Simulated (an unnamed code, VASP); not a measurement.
# Cross-check of Al2O3 (glassy Al2O3) between VASP and the unnamed code

Wanted: the spread between two codes on one cell, functional and k mesh. Of the first pair: The structure shown is the start of the unnamed-code relaxation below; VASP solves that cell, so the two are compared at the walk's first step.

Main program and level: unnamed code; plane waves, with VASP 6.6.1 beside it; PBE.

### 1. Starting point

The cell holds 200 atoms: 80 Al and 120 O. Cell: a = 13.046 Å, b = 13.046 Å, c = 13.046 Å, α = 90.0°, β = 90.0°, γ = 90.0°. As first built, before any earlier steps moved the atoms or strained the cell (in the runner's words): 200 atoms (80 Al, 120 O) placed at random at 3.05 g/cm^3, melted at 4500 K for 20 ps at fixed volume with the Morse and Coulomb pair potential with partial charges (Pedone, Malavasi, Menziani, Cormack and Segre, J. Phys. Chem. B 110, 11780 (2006)). Quenched from 4500 K to 300 K at 20 K/ps and fixed volume, held 5 ps. The density is a measured one.

### 2. The unnamed code: relaxation, PBE

The unnamed code runs on its PAW soft_1 files.

The two programs are compared at the cell with which this relaxation starts, whose forces are those of its first step.

input.yaml reads:

```yaml
crystal:
  lattice:
    - [13.0461, 0.0, 0.0]
    - [0.0, 13.0461, 0.0]
    - [0.0, 0.0, 13.0461]
  atoms:
    - { symbol: Al, position: [0.15106, 0.63887, 0.5013] }
    - { symbol: Al, position: [0.39314, 0.05399, 0.30437] }
    - { symbol: Al, position: [0.7885, 0.14445, 0.74112] }
    - { symbol: Al, position: [0.4402, 0.57524, 0.72538] }
    - { symbol: Al, position: [0.92389, 0.60535, 0.44542] }
    - { symbol: Al, position: [0.09024, 0.24042, 0.37995] }
    - { symbol: Al, position: [0.39214, 0.88875, 0.49322] }
    - { symbol: Al, position: [0.94109, 0.84096, 0.73478] }
    - { symbol: Al, position: [0.23726, 0.13577, 0.95976] }
    - { symbol: Al, position: [0.21748, 0.44556, 0.41294] }
    - { symbol: Al, position: [0.62772, 0.7859, 0.19081] }
    - { symbol: Al, position: [0.52428, 0.76088, 0.55255] }
    - { symbol: Al, position: [0.27048, 0.4386, 0.64388] }
    - { symbol: Al, position: [0.93606, 0.19488, 0.98872] }
    - { symbol: Al, position: [0.44813, 0.90109, 0.12405] }
    - { symbol: Al, position: [0.87894, 0.10195, 0.17452] }
    - { symbol: Al, position: [0.67193, 0.54306, 0.78689] }
    - { symbol: Al, position: [0.51115, 0.61312, 0.09512] }
    - { symbol: Al, position: [0.81348, 0.36488, 0.85636] }
    - { symbol: Al, position: [0.34532, 0.29359, 0.23114] }
    - { symbol: Al, position: [0.82756, 0.51056, 0.25726] }
    - { symbol: Al, position: [0.47866, 0.70347, 0.32443] }
    - { symbol: Al, position: [0.85559, 0.72509, 0.24928] }
    - { symbol: Al, position: [0.48207, 0.17513, 0.56916] }
    - { symbol: Al, position: [0.09003, 0.62307, 0.72841] }
    - { symbol: Al, position: [0.85685, 0.58643, 0.05376] }
    - { symbol: Al, position: [0.73461, 0.75051, 0.64111] }
    - { symbol: Al, position: [0.15872, 0.8755, 0.45036] }
    - { symbol: Al, position: [0.836, 0.53543, 0.6682] }
    - { symbol: Al, position: [0.23205, 0.67324, 0.31181] }
[... 164 atom lines left out ...]
    - { symbol: O, position: [0.45503, 0.29627, 0.14516] }
    - { symbol: O, position: [0.67042, 0.36148, 0.89113] }
    - { symbol: O, position: [0.63496, 0.6194, 0.88427] }
    - { symbol: O, position: [0.39713, 0.4869, 0.6265] }
    - { symbol: O, position: [0.86113, 0.26152, 0.77457] }
    - { symbol: O, position: [0.08492, 0.05415, 0.46565] }
kpoints:
  mp_grid: { grid: [1, 1, 1] }
hamiltonian:
  xc: pbe
  pseudopotentials: { kind: paw, paw: { folder: soft_1 } }
scf:
  occupations: { method: gaussian, width: 0.05 }
output:
  forces: true
relax:
  f_tol: 0.05
  max_steps: 120
```

Run with:

```bash
dft run input.yaml --threads 8 --pin off --max-ram 15872MiB --backend cpu --events-out ev --progress --plain --runs-dir out
```

Numbers of over 12 decimals in the logs are rounded to 6 here.

Output:

```text
Engine: dft, x86_64-unknown-linux-gnu
Pseudopotentials: kind: paw
Pseudopotential: Al, paw, valence charge 3, recommended cutoff 420 eV (normal), soft_1/Al.paw
Pseudopotential: O, paw, valence charge 6, recommended cutoff 420 eV (normal), soft_1/O.paw
Functional definition: PBE
  parameter kappa = 0.804
  parameter beta = 0.066725
  exchange = pbe_x(kappa = kappa, mu = beta*pi^2/3)
  correlation = pbe_c(beta = beta)
Crystal: 200 atoms, lattice volume = 2220.456 Å³
Basis set: ecut = 420 eV, 43507 PW (Γ), exchange–correlation on 180×180×180 points (8 copies of the dense FFT grid, shifted against one another)
Bands: 680, of which v1, the nominal top of the filled ones, is band 480 counted from 1 (479 counted from 0)
Symmetry: 1 space group operations
Space group: P1 (ITA 1), of the structure as read, at distance tolerance 1.3e-4 Å
k-points: 1
Non-local potential: Al, projectors of the file, l = 0: 2, l = 1: 2, l = 2: 1
Non-local potential: O, projectors of the file, l = 0: 2, l = 1: 2, l = 2: 1
PAW form: soft (Blöchl's): semilocal exchange-correlation on the pseudo side does not see the compensation charge
PAW one-centre angular grid: Al, 110 points (default); XC on 64 Gauss nodes
PAW one-centre angular grid: O, 110 points (default); XC on 64 Gauss nodes
Initial density: superposition of atomic densities (chi_scale 0.1, normalization cell, long waves kept (reshape's long-wave potential 0.06 eV rms))
Initial wavefunctions: pseudopotential atomic-orbital guess
Functional: x = pbe(κ = 0.804, μ = 0.219515), c = pbe(β = 0.066725)
SCF iter   1: F=—  HF=-111460.289763 eV  |F-HF|=—  |Δ(HF+E_count)|=         —  Δρ=1.31e-1  dr2=3.91e2  ethr=3.10e-3  ⟨swp⟩=6.0  Hψ=2918  notcnv=0  defer=48
preconditioner: auto → Resta (q_TF=auto, 2.372 Å⁻¹)  ε∞=3.1  [insulator: Δε(μ)=4.974 eV  Ē_g=16.821 eV  σ=0.050 eV  W_gap=1.00  n_scr=484 (ndim 8)  ℏωp=24.4 eV  f_vac=0.004  D(μ)=0.00/eV (n_scr^D=0)  ε∞_Penn≈3.1]
SCF iter   2: F=—  HF=-111356.522687 eV  |F-HF|=—  |Δ(HF+E_count)|=    1.04e2  Δρ=4.62e-2  dr2=2.36e1  ethr=3.10e-3  ⟨swp⟩=3.0  Hψ=1287  notcnv=0  defer=192
SCF iter   3: F=—  HF=-111353.038943 eV  |F-HF|=—  |Δ(HF+E_count)|=    3.48e0  Δρ=2.31e-2  dr2=8.00e0  ethr=2.46e-3  ⟨swp⟩=2.0  Hψ=789  notcnv=0  defer=192
SCF iter   4: F=—  HF=-111352.714575 eV  |F-HF|=—  |Δ(HF+E_count)|=   3.24e-1  Δρ=2.12e-3  dr2=1.10e-1  ethr=8.34e-4  ⟨swp⟩=4.0  Hψ=975  notcnv=0  defer=192
SCF iter   5: F=—  HF=-111352.803272 eV  |F-HF|=—  |Δ(HF+E_count)|=   8.87e-2  Δρ=7.84e-4  dr2=1.41e-2  ethr=1.14e-5  ⟨swp⟩=2.0  Hψ=976  notcnv=0  defer=192
SCF iter   6: F=—  HF=-111352.814874 eV  |F-HF|=—  |Δ(HF+E_count)|=   1.16e-2  Δρ=2.27e-4  dr2=1.15e-3  ethr=1.47e-6  ⟨swp⟩=2.0  Hψ=1153  notcnv=0  defer=192
SCF iter   7: F=—  HF=-111352.815747 eV  |F-HF|=—  |Δ(HF+E_count)|=   8.73e-4  Δρ=7.42e-5  dr2=1.08e-4  ethr=1.20e-7  ⟨swp⟩=2.0  Hψ=961  notcnv=0  defer=192
SCF iter   8: F=-111352.815800 eV  HF=-111352.815801 eV  |F-HF|=8.66e-7  |Δ(HF+E_count)|=   5.36e-5  Δρ=2.44e-5  dr2=1.16e-5  ethr=6.51e-9  ⟨swp⟩=2.0  Hψ=2120  notcnv=0
SCF 1 converged in 8 iterations: F = -111352.815800 eV  dr2 = 1.16e-5
  greatest PAW one-centre occupation: 0.865 electrons in one spin orbital (limit 2), on the O atom at site 121 (counted from 0), in its partial waves of l = 0
relax step   1: F+E_penalty+E_count = -111352.81580010 eV  Δ(F+E_penalty+E_count) = +0.000e0 eV  max|allowed force component| = 4.602e0 eV/Å  Δτ_max = 0.0000 Å  (8 SCF iters, dr2 threshold 6.25e-5 eV, accepted)
Initial density: handed on by an earlier stage of this run
Initial wavefunctions: those handed on with the density
iter 1 solved again at ethr=1.77e-4 eV; its pass at ethr=3.10e-3 eV (dr2=1.70e0 eV) is discarded
SCF iter   1: F=—  HF=-111359.885863 eV  |F-HF|=—  |Δ(HF+E_count)|=         —  Δρ=8.89e-3  dr2=1.70e0  ethr=1.77e-4  ⟨swp⟩=1.0  Hψ=2743  notcnv=0  defer=192
preconditioner: auto → Resta (q_TF=auto, 2.372 Å⁻¹)  ε∞=3.5  [insulator: Δε(μ)=3.359 eV  Ē_g=15.570 eV  σ=0.050 eV  W_gap=1.00  n_scr=484 (ndim 8)  ℏωp=24.4 eV  f_vac=0.037  D(μ)=0.00/eV (n_scr^D=0)  ε∞_Penn≈3.5]
SCF iter   2: F=—  HF=-111359.476414 eV  |F-HF|=—  |Δ(HF+E_count)|=   4.09e-1  Δρ=4.41e-3  dr2=4.35e-1  ethr=1.77e-4  ⟨swp⟩=3.0  Hψ=892  notcnv=0  defer=192
SCF iter   3: F=—  HF=-111359.388731 eV  |F-HF|=—  |Δ(HF+E_count)|=   8.77e-2  Δρ=2.15e-3  dr2=7.74e-2  ethr=4.53e-5  ⟨swp⟩=2.0  Hψ=870  notcnv=0  defer=192
SCF iter   4: F=—  HF=-111359.375395 eV  |F-HF|=—  |Δ(HF+E_count)|=   1.33e-2  Δρ=4.63e-4  dr2=4.20e-3  ethr=8.06e-6  ⟨swp⟩=2.0  Hψ=1178  notcnv=0  defer=192
SCF iter   5: F=—  HF=-111359.376208 eV  |F-HF|=—  |Δ(HF+E_count)|=   8.13e-4  Δρ=1.98e-4  dr2=6.97e-4  ethr=4.38e-7  ⟨swp⟩=2.0  Hψ=865  notcnv=0  defer=192
SCF iter   6: F=-111359.376193 eV  HF=-111359.376159 eV  |F-HF|=3.40e-5  |Δ(HF+E_count)|=   4.91e-5  Δρ=5.87e-5  dr2=7.10e-5  ethr=1.04e-8  ⟨swp⟩=2.0  Hψ=2049  notcnv=0
[...]
- { symbol: O, position: [0.404476, 0.195753, 0.328166] }
    - { symbol: O, position: [0.570720, 0.153869, 0.472417] }
    - { symbol: O, position: [0.485243, 0.149462, 0.889940] }
    - { symbol: O, position: [0.197064, 0.747475, 0.206855] }
    - { symbol: O, position: [0.940377, 0.514192, 0.325774] }
    - { symbol: O, position: [0.463443, 0.307892, 0.510485] }
    - { symbol: O, position: [0.027445, 0.739719, 0.963045] }
    - { symbol: O, position: [0.749376, 0.633154, 0.697901] }
    - { symbol: O, position: [0.269551, 0.565045, 0.485604] }
    - { symbol: O, position: [0.539752, 0.579244, 0.232199] }
    - { symbol: O, position: [0.233440, 0.267123, 0.177458] }
    - { symbol: O, position: [0.165822, 0.553002, 0.324489] }
    - { symbol: O, position: [0.814339, 0.691053, 0.974262] }
    - { symbol: O, position: [0.193690, 0.745230, 0.416676] }
    - { symbol: O, position: [0.360927, 0.992926, 0.752886] }
    - { symbol: O, position: [0.255420, 0.262602, 0.923167] }
    - { symbol: O, position: [0.824073, 0.670455, 0.359865] }
    - { symbol: O, position: [0.972029, 0.565954, 0.690856] }
    - { symbol: O, position: [0.917269, 0.338753, 0.951187] }
    - { symbol: O, position: [0.499905, 0.881846, 0.596944] }
    - { symbol: O, position: [0.532152, 0.287779, 0.704722] }
    - { symbol: O, position: [0.892349, 0.887371, 0.047545] }
    - { symbol: O, position: [0.955359, 0.080870, 0.070071] }
    - { symbol: O, position: [0.805182, 0.196722, 0.034832] }
[...]
- { symbol: O, position: [0.965002, 0.222324, 0.435227] }
    - { symbol: O, position: [0.187271, 0.612929, 0.062431] }
    - { symbol: O, position: [0.449527, 0.298934, 0.138994] }
    - { symbol: O, position: [0.661115, 0.365252, 0.885877] }
    - { symbol: O, position: [0.637698, 0.585504, 0.894271] }
    - { symbol: O, position: [0.399847, 0.479885, 0.621446] }
    - { symbol: O, position: [0.843997, 0.261105, 0.786226] }
    - { symbol: O, position: [0.088731, 0.056144, 0.460202] }
```

The job ended after 2.1 min (8 threads of Intel Xeon at 2.60GHz (Ice Lake), shared host; peak memory 3.7 GiB).

Reading the cycles: dr2 is the Hartree energy of the density residual (eV), the measure of convergence; HF is the Harris–Foulkes estimate of the energy, which meets the free energy F at convergence.

### 3. VASP: single point, PBE, start cell, pair 1

The same cell, functional, mesh and smearing now go to VASP, with its own data sets.

Lines of VASP's logs that name or quote its potential files are left out.

INCAR reads:

```
SYSTEM = Al2O3
PREC = Accurate
ENCUT = 520
EDIFF = 1E-06
NELM = 120
ISMEAR = 0
SIGMA = 0.05
LREAL = Auto
ALGO = Normal
GGA = PE
NBANDS = 620
LORBIT = 11
LWAVE = .FALSE.
LCHARG = .FALSE.
ISIF = 2
LASPH = .TRUE.
GGA_COMPAT = .FALSE.
EFERMI = MIDGAP
```

POSCAR reads:

```
Al2O3
1.0
   13.0461000000      0.0000000000      0.0000000000
    0.0000000000     13.0461000000      0.0000000000
    0.0000000000      0.0000000000     13.0461000000
Al O
80 120
Direct
    0.1510566376      0.6388729199      0.5012992389
    0.3931366462      0.0539931474      0.3043668223
    0.7884961789      0.1444492990      0.7411180353
    0.4402005197      0.5752370440      0.7253815316
    0.9238929642      0.6053533240      0.4454204705
    0.0902415281      0.2404166762      0.3799526295
    0.3921401798      0.8887483616      0.4932201961
    0.9410935069      0.8409563011      0.7347789761
    0.2372586443      0.1357723764      0.9597580886
    0.2174826193      0.4455584428      0.4129433317
    0.6277201616      0.7858977012      0.1908079809
    0.5242792865      0.7608787300      0.5525482711
    0.2704793003      0.4385985084      0.6438782471
    0.9360575191      0.1948781628      0.9887169346
    0.4481262600      0.9010892144      0.1240523988
    0.8789370003      0.1019461755      0.1745195882
    0.6719326082      0.5430588452      0.7868865025
    0.5111489257      0.6131180966      0.0951165482
    0.8134768245      0.3648829919      0.8563632043
    0.3453215904      0.2935896551      0.2311418738
    0.8275576609      0.5105587110      0.2572569580
    0.4786564567      0.7034669365      0.3244264569
    0.8555890266      0.7250902569      0.2492775619
    0.4820674378      0.1751327983      0.5691585991
    0.0900269046      0.6230674301      0.7284092564
    0.8568537724      0.5864281279      0.0537631936
    0.7346103433      0.7505078146      0.6411111367
    0.1587217636      0.8755030239      0.4503568116
    0.8359969646      0.5354320448      0.6681996919
    0.2320463587      0.6732433448      0.3118096596
[... 164 atom lines left out ...]
    0.4550325385      0.2962724492      0.1451621557
    0.6704225784      0.3614796759      0.8911322158
    0.6349637056      0.6194034999      0.8842719280
    0.3971301768      0.4868964671      0.6265014066
    0.8611309127      0.2615187681      0.7745686450
    0.0849219307      0.0541464499      0.4656487379
```

KPOINTS reads:

```
Automatic mesh
0
Gamma
1 1 1
0 0 0
```

The projector-augmented-wave data sets are Al and O (PBE family, release 64).

Run with:

```bash
export OMP_NUM_THREADS=3
mpirun -np 1 vasp_gam
```

Output:

```text
[banner, memory and clock lines left out]
running    1 mpi-ranks, on    1 nodes
[...]
Offloading initialized ...    1 GPUs detected
[...]
LDA part: xc-table for (Slater+PW92), standard interpolation
 POSCAR, INCAR and KPOINTS ok, starting setup
[...]
entering main loop
       N       E                     dE             d eps       ncg     rms          rms(c)
DAV:   1     0.819721404907E+04    0.81972E+04   -0.56218E+05  1256   0.153E+03
DAV:   2    -0.934266757785E+03   -0.91315E+04   -0.88120E+04  1524   0.364E+02
DAV:   3    -0.166074583801E+04   -0.72648E+03   -0.72115E+03  1456   0.108E+02
DAV:   4    -0.167408331518E+04   -0.13337E+02   -0.13282E+02  1456   0.160E+01
[...]
DAV:  16    -0.145571418037E+04   -0.99982E-05   -0.95736E-05  1376   0.221E-02    0.156E-02
DAV:  17    -0.145571417902E+04    0.13500E-05   -0.45618E-05  1480   0.126E-02    0.726E-03
DAV:  18    -0.145571417941E+04   -0.38483E-06   -0.76403E-06  1416   0.441E-03
   1 F= -.14557142E+04 E0= -.14557142E+04  d E =0.000000E+00
```

Parts of OUTCAR (step 3):

```text
  FREE ENERGIE OF THE ION-ELECTRON SYSTEM (eV)
  ---------------------------------------------------
  free  energy   TOTEN  =     -1455.7141794080 eV

  energy  without entropy=    -1455.7141794080  energy(sigma->0) =    -1455.71417941
```

The run ends at a pressure of 4.00 GPa, with forces up to 4.8 eV/Å.

### 4. Differences

Known differences besides the potentials themselves: the cutoff is 420 eV in the unnamed code and 520 eV in VASP (PREC = Accurate, projectors in real space). Total energies have different zeros and are not compared.

Forces on 7 of the 200 atoms, those with the largest forces and the largest differences (eV/Å; atoms numbered as in POSCAR):

| atom | unnamed code x, y, z | VASP x, y, z |
| --- | --- | --- |
| Al26 | -2.708, 0.162, -1.325 | -2.740, 0.165, -1.337 |
| Al41 | 3.416, 0.355, -1.270 | 3.475, 0.336, -1.268 |
| O94 | -2.607, -1.179, -0.503 | -2.621, -1.189, -0.507 |
| O100 | 2.385, -1.796, 0.082 | 2.400, -1.814, 0.081 |
| O132 | 2.858, 0.277, -0.882 | 2.919, 0.275, -0.888 |
| O151 | -4.602, 0.788, 0.530 | -4.677, 0.806, 0.534 |
| O174 | -1.414, 3.055, 1.574 | -1.438, 3.095, 1.604 |

The forces differ by 12 meV/Å r.m.s., which is 1.3 % of the r.m.s. force of 0.956 eV/Å (both taken over all components).

### 5. The unnamed code: relaxation, PBE

This run makes the geometry at which the two programs are then compared.

The structure compared here is the end of the unnamed-code relaxation.

This is the run of step 2 again, met here at its other cell.

### 6. VASP: single point, PBE, relaxed atoms in a fixed cell, pair 2

The same cell, functional, mesh and smearing now go to VASP, with its own data sets.

INCAR is that of step 3.

POSCAR reads:

```
Al2O3
1.0
   13.0461000000      0.0000000000      0.0000000000
    0.0000000000     13.0461000000      0.0000000000
    0.0000000000      0.0000000000     13.0461000000
Al O
80 120
Direct
    0.1319800000      0.6480400000      0.4950100000
    0.3897700000      0.0541100000      0.3031600000
    0.7640800000      0.1570100000      0.7442900000
    0.4504900000      0.5727200000      0.7177600000
    0.9259500000      0.5995200000      0.4379600000
    0.0908800000      0.2386300000      0.3817800000
    0.3889300000      0.8925800000      0.4980800000
    0.9414400000      0.8594800000      0.7296100000
    0.2389300000      0.1348000000      0.9633000000
    0.2239900000      0.4488500000      0.4135300000
    0.6297500000      0.7834900000      0.1897800000
    0.5320100000      0.7579700000      0.5456200000
    0.2672200000      0.4342200000      0.6491400000
    0.9452600000      0.2014400000      0.9879500000
    0.4573500000      0.8933500000      0.1283200000
    0.8763400000      0.1015600000      0.1770700000
    0.6779400000      0.5405300000      0.7737600000
    0.5008200000      0.6178200000      0.1077000000
    0.8072800000      0.3727500000      0.8711100000
    0.3448700000      0.2964900000      0.2384100000
    0.8271400000      0.4969500000      0.2510900000
    0.4835500000      0.6933200000      0.3185600000
    0.8570200000      0.7174400000      0.2314600000
    0.4832500000      0.1844600000      0.5821100000
    0.0912000000      0.6252300000      0.7251000000
    0.8509000000      0.5727600000      0.0369400000
    0.7449200000      0.7573500000      0.6443900000
    0.1620200000      0.8770100000      0.4397600000
    0.8457000000      0.5346800000      0.6627100000
    0.2379900000      0.6690800000      0.3091200000
[... 164 atom lines left out ...]
    0.4495300000      0.2989300000      0.1389900000
    0.6611200000      0.3652500000      0.8858800000
    0.6377000000      0.5855000000      0.8942700000
    0.3998500000      0.4798900000      0.6214500000
    0.8440000000      0.2611000000      0.7862300000
    0.0887300000      0.0561400000      0.4602000000
```

KPOINTS is that of step 3.

Output:

```text
[... set-up lines as in an earlier step ...]
 entering main loop
       N       E                     dE             d eps       ncg     rms          rms(c)
DAV:   1     0.820835991577E+04    0.82084E+04   -0.56101E+05  1248   0.153E+03
DAV:   2    -0.934220568532E+03   -0.91426E+04   -0.88111E+04  1524   0.363E+02
DAV:   3    -0.166615503620E+04   -0.73193E+03   -0.72661E+03  1464   0.108E+02
DAV:   4    -0.167957744231E+04   -0.13422E+02   -0.13371E+02  1456   0.161E+01
[...]
DAV:  17    -0.146818930844E+04    0.24391E-05   -0.57098E-05  1448   0.128E-02    0.108E-02
DAV:  18    -0.146818930777E+04    0.66606E-06   -0.14636E-05  1456   0.719E-03    0.664E-03
DAV:  19    -0.146818930765E+04    0.12403E-06   -0.62663E-06  1456   0.484E-03
   1 F= -.14681893E+04 E0= -.14681893E+04  d E =0.000000E+00
```

Hardware: 1 × NVIDIA H100 80GB HBM3 (shared with other runs) with 1 MPI rank × 3 threads of AMD EPYC 7R13 (Zen 3), shared host.

Parts of OUTCAR (step 6):

```text
  FREE ENERGIE OF THE ION-ELECTRON SYSTEM (eV)
  ---------------------------------------------------
  free  energy   TOTEN  =     -1468.1893076464 eV

  energy  without entropy=    -1468.1893076464  energy(sigma->0) =    -1468.18930765
```

The run ends at a pressure of 0.28 GPa, with forces up to 0.059 eV/Å.

### 7. Differences

The two programs side by side:

| quantity | unnamed code | VASP | difference |
| --- | --- | --- | --- |
| gap on the k mesh (eV) | 3.082 | 3.064 | +0.018 |

The largest component of a force difference here is 34 meV/Å. A gap on the mesh is an upper bound, since the band edges may lie between its points.

### 8. Results

```
r.m.s. force difference (single point, PBE, start cell, pair 1)                            : 1.3 % of the r.m.s. force
difference in gap on the k mesh (single point, PBE, relaxed atoms in a fixed cell, pair 2) : 0.018 eV
r.m.s. force difference (single point, PBE, relaxed atoms in a fixed cell, pair 2)         : 7.2 meV/Å
```

What this shows: The r.m.s. force difference is 7.2 meV/Å (single point, PBE, relaxed atoms in a fixed cell, pair 2), within the 12 meV/Å picked in this series as the mark of a large difference. How closely two codes agree says nothing of how well the functional describes the real material.

[Lines on the potential files, build, host, timing and source positions are cut from VASP's logs without a mark.]

[Logs are printed without paths, hosts, clocks, repeated set-up lines and the standing remarks that a program may print on its own settings, such as how far it seeks lower states.]

[Hosts, paths, dates, database ids (printed as entryN), source tags and the programs' standing remarks are cut or masked in the printed files.]

[VASP runs that did not converge can be left out without a line of their own.]
